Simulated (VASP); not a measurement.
# A vacancy on the Al site in TiAl3, part 2 of 2

Aim: the formation energy and local structure of a vacancy on the Al site in TiAl3. The start is a computed cell from the Materials Project.

VASP 6.6.1, plane waves and PAW; the level of theory is named at each step.

So far. Step 5 (Reference Ti): The run ended after 6 ionic steps, 0.136 eV below its first step, once forces and stress met EDIFFG = -0.02. Step 5 (Reference Ti): Energy at zero smearing: -17.06259 eV.

## Step 6: The defect cell (continued)

Step by step:

| step | energy less that of the first step (eV) | largest force (eV/Å) |
| --- | --- | --- |
| 1 | 0.0000 | 0.2037 |
| 2 | -0.0142 | 0.1675 |
| 3 | -0.0308 | 0.1001 |
| 4 | -0.0326 | 0.0846 |
| 5 | -0.0386 | 0.0527 |
| 6 | -0.0407 | 0.0565 |
| 7 | -0.0422 | 0.0207 |

The atoms that moved most (Å):

| atom | dx | dy | dz | length |
| --- | --- | --- | --- | --- |
| Al25 | 0.000 | -0.019 | 0.045 | 0.049 |
| Al24 | 0.019 | 0.000 | -0.045 | 0.049 |
| Al28 | 0.000 | 0.019 | 0.045 | 0.049 |
| Al27 | -0.019 | 0.000 | -0.045 | 0.049 |
| Al19 | -0.029 | -0.029 | 0.000 | 0.041 |
| Al22 | -0.029 | 0.029 | 0.000 | 0.041 |
| Al21 | 0.029 | 0.029 | 0.000 | 0.041 |
| Al16 | 0.029 | -0.029 | 0.000 | 0.041 |

Final coordinates:

```xyz
31
Lattice="-3.7787 3.7787 8.4821 3.7787 -3.7787 8.4821 3.7787 3.7787 -8.4821" Properties=species:S:1:pos:R:3 pbc="T T T"
Ti   -0.0212    0.0000   -0.0037
Ti    1.8894    1.8990   -4.2395
Ti    1.8894   -1.9105    4.2448
Ti    3.7999    0.0000   -0.0037
Ti   -1.8894    1.8797    4.2427
Ti    0.0097    3.7787   -0.0016
Ti   -0.0097    0.0000    8.4805
Ti    1.8894    1.9105    4.2448
Al    3.7812    1.8869   -2.1205
Al    3.7762   -1.8919    6.3616
Al    5.6681    0.0000    2.1114
Al    0.0025    1.8919    6.3616
Al    1.8894    3.7787    2.1297
Al    1.8894    0.0000   10.6027
Al    3.7762    1.8919    6.3616
Al    0.0290    1.8603    2.1205
Al    1.8894    3.7787   -2.1205
Al    1.8894    0.0000    6.3592
Al    3.7497    1.8603    2.1205
Al   -1.8894    3.7787    6.3640
Al    0.0290    5.6971    2.1205
Al   -0.0290    1.9184   10.6027
Al    1.8894    3.7787    6.3616
Al    0.0193    0.0000    4.1962
Al    1.8894    1.8700    0.0448
Al    1.8894   -1.8803    8.4964
Al    3.7594    0.0000    4.1962
Al   -1.8894    1.9087    8.5269
Al   -0.0091    3.7787    4.2268
Al    0.0091    0.0000   12.7089
Al    1.8894    1.8803    8.4964
```

This step gave:

- electronic cycles: 73
- electrons: 101
- free energy (TOTEN): -175.1630 eV
- energy at zero smearing: -175.1713 eV
- Fermi energy: 6.590 eV

Valence density in the ab plane at fractional z = 0.250, through the centre, with atoms of Al within 0.45 Å of it. It is the smooth field of the valence electrons, not physical close to the nuclei.

Values in e/Å³, 13 rows by 16 columns, each cell a mean:
```
0.23 0.19 0.20 0.20 0.17 0.19 0.20 0.21 0.23 0.19 0.20 0.20 0.17 0.19 0.21 0.22
0.22 0.11 0.06 0.21 0.21 0.21 0.22 0.20 0.22 0.11 0.06 0.21 0.21 0.21 0.22 0.20
0.18 0.21 0.18 0.22 0.23 0.21 0.20 0.17 0.18 0.21 0.18 0.22 0.22 0.21 0.20 0.17
0.17 0.19 0.21 0.22 0.24 0.21 0.21 0.18 0.17 0.19 0.21 0.22 0.23 0.21 0.21 0.19
0.20 0.21 0.21 0.20 0.22 0.10 0.09 0.21 0.20 0.21 0.21 0.20 0.22 0.11 0.09 0.21
0.17 0.16 0.18 0.18 0.20 0.19 0.14 0.21 0.22 0.21 0.20 0.18 0.20 0.20 0.13 0.17
0.10 0.08 0.09 0.12 0.16 0.19 0.21 0.23 0.24 0.22 0.21 0.17 0.17 0.20 0.21 0.15
0.07 0.04 0.04 0.07 0.13 0.20 0.21 0.20 0.22 0.12 0.13 0.21 0.19 0.20 0.20 0.13
0.09 0.05 0.04 0.05 0.11 0.19 0.21 0.19 0.21 0.17 0.10 0.20 0.21 0.20 0.21 0.16
0.14 0.10 0.08 0.09 0.13 0.19 0.21 0.17 0.17 0.20 0.22 0.23 0.24 0.22 0.20 0.17
0.18 0.18 0.17 0.16 0.18 0.13 0.18 0.21 0.18 0.19 0.21 0.21 0.23 0.15 0.17 0.20
0.21 0.21 0.22 0.20 0.22 0.14 0.07 0.20 0.21 0.21 0.21 0.20 0.21 0.14 0.07 0.20
0.23 0.21 0.19 0.17 0.18 0.21 0.21 0.23 0.22 0.21 0.20 0.17 0.17 0.21 0.21 0.23
```
Columns run along a (10.0 Å), rows up along b (10.0 Å). Atoms in or near the plane, at fractional coordinates: Al at (0.12, 0.87), Al at (0.63, 0.38), Al at (0.62, 0.87), Al at (0.37, 0.13), Al at (0.37, 0.62), Al at (0.88, 0.13), Al at (0.88, 0.62).

The run ended after 7 ionic steps, 0.042 eV below its first step, once the forces on the free atoms met EDIFFG = -0.03.

The 12 first neighbours (Al and Ti) lie 2.78 Å from the site on average (2.67 to 2.84) in the perfect crystal and 2.76 Å on average after the relaxation (-0.8 %, spread from 2.63 to 2.86 Å).

## Step 7: Formation energies

This step: point defect, LDA; plane waves and PAW (VASP 6.6.1).

Derived from the runs above.

Numbers from this step:

```yaml
formation_energy_of_the_neutral_defect: 2.780 eV
host_formation_enthalpy: -0.4112 eV/atom
```

Formation energy:

| formation energy (eV) | largest move (Å) |
| --- | --- |
| 2.78 | 0.04881 |

The formation energy is the energy of the relaxed defect cell less that of the perfect cell, with each removed atom booked to its reference and each added atom taken from it.

References, in eV an atom: Al -4.197 (crystal Fm-3m) and Ti -8.531 (crystal P6_3/mmc). They were run at the supercell's cutoff and functional, without U, and count both elements from their own phases.

## Step 8: Defect, other settings: ALGO = "All" and k = [3, 3, 3]

This step: LDA; plane waves and PAW (Ti, Al) (VASP 6.6.1).

The run is repeated with some settings moved, to see what they change.

File INCAR:

```
SYSTEM = Ti8Al23
PREC = Normal
ENCUT = 300
EDIFF = 1E-05
NELM = 120
ISMEAR = 1
SIGMA = 0.2
LREAL = Auto
ALGO = All
GGA = CA
NBANDS = 72
LASPH = .TRUE.
LORBIT = 11
LWAVE = .FALSE.
LCHARG = .FALSE.
KPAR = 4
ISYM = 0
```

File POSCAR:

```
Ti8Al23
1.0
   -3.7787338536      3.7787338536      8.4821216914
    3.7787338536     -3.7787338536      8.4821216914
    3.7787338536      3.7787338536     -8.4821216914
Ti Al
8 23
Direct
    0.9997795137      0.9969803268      0.9972008131
    0.0013729204      0.0000948904      0.5012780300
    0.9974212994      0.5002204863      0.9972008131
    0.9997795137      0.5025787006      0.5027991869
    0.4988168604      0.0000948904      0.9987219700
    0.4999051096      0.0011831396      0.5012780300
    0.4999051096      0.4986270796      0.9987219700
    0.5030196732      0.5002204863      0.5027991869
    0.1246713205      0.3753286795      0.7500000000
    0.1246713205      0.8746713205      0.2493426410
    0.1244607503      0.8744607503      0.7500000000
    0.6253286795      0.3753286795      0.2506573590
    0.6255392497      0.3755392497      0.7500000000
    0.6250000000      0.8750000000      0.2500000000
    0.6253286795      0.8746713205      0.7500000000
    0.3711604298      0.1288395702      0.2500000000
    0.3750000000      0.1250000000      0.7500000000
    0.3748596206      0.6248596206      0.2500000000
    0.3711604298      0.6211604298      0.7423208596
    0.8751403794      0.1251403794      0.2500000000
    0.8788395702      0.1288395702      0.7576791404
    0.8788395702      0.6211604298      0.2500000000
    0.8750000000      0.6250000000      0.7500000000
    0.2473577735      0.2499139607      0.0025561872
    0.2500860393      0.2526422265      0.4974438128
    0.2520443133      0.7508435207      0.0012007925
    0.2473577735      0.7448015863      0.4974438128
    0.7551984137      0.2526422265      0.0025561872
    0.7491564793      0.2479556867      0.4987992075
    0.7491564793      0.7503572718      0.0012007925
    0.7496427282      0.7508435207      0.4987992075
```

File KPOINTS:

```
Automatic mesh
0
Monkhorst-Pack
3 3 3
0 0 0
```

Potentials, in the order of the species: Ti and Al (LDA family, release 64).

Started as:

```
$ mpirun -np 4 vasp_std
```

It took 3.1 min on 4 MPI ranks of AMD EPYC 7R43, shared host; peak memory 1.7 GiB; 13 min of CPU time.

The mesh holds 14 irreducible points against 13. ALGO acts on the way to self-consistency or on speed; a fully converged result doesn't depend on them, though slow mixing can meet EDIFF with the stress still off.

This step gave:

| Quantity | Value |
| --- | --- |
| electronic cycles | 25 |
| free energy (TOTEN) | -175.1331 eV |
| energy at zero smearing | -175.1306 eV |
| Fermi energy | 6.602 eV |

Settings moved on purpose: ALGO = All and a k-mesh of 3×3×3 in place of 4×4×4.

This is a single point on the relaxed geometry, 1.3 meV an atom from the last step of the relaxation.

## Step 9: Outcome

```json
{"formation energy at charge 0": "2.780 eV", "host formation enthalpy": "-0.411 eV/atom"}
```

In words: A vacancy on the Al site costs 2.78 eV, with every exchanged atom at the energy of its element. The 12 first neighbours (Al and Ti) lie 2.78 Å from the site on average (2.67 to 2.84) in the perfect crystal and 2.76 Å on average after the relaxation (-0.8 %, spread from 2.63 to 2.86 Å). With metallic smearing the value can move by tenths of an eV with the k mesh. The supercell of 32 atoms is small, so interactions between images remain.

[Lines on the potential files, build, host, timing and source positions are cut from VASP's logs without a mark.]

[Logs are printed without paths, hosts, clocks, repeated set-up lines and the standing remarks that a program may print on its own settings, such as how far it seeks lower states.]

[Hosts, paths, dates, database ids (printed as entryN), source tags and the programs' standing remarks are cut or masked in the printed files.]

[In band tables of VASP the shares of atoms and orbitals are scaled to a sum of 1 inside the atoms' spheres.]

[Runs that stopped without an error message from VASP are left out.]
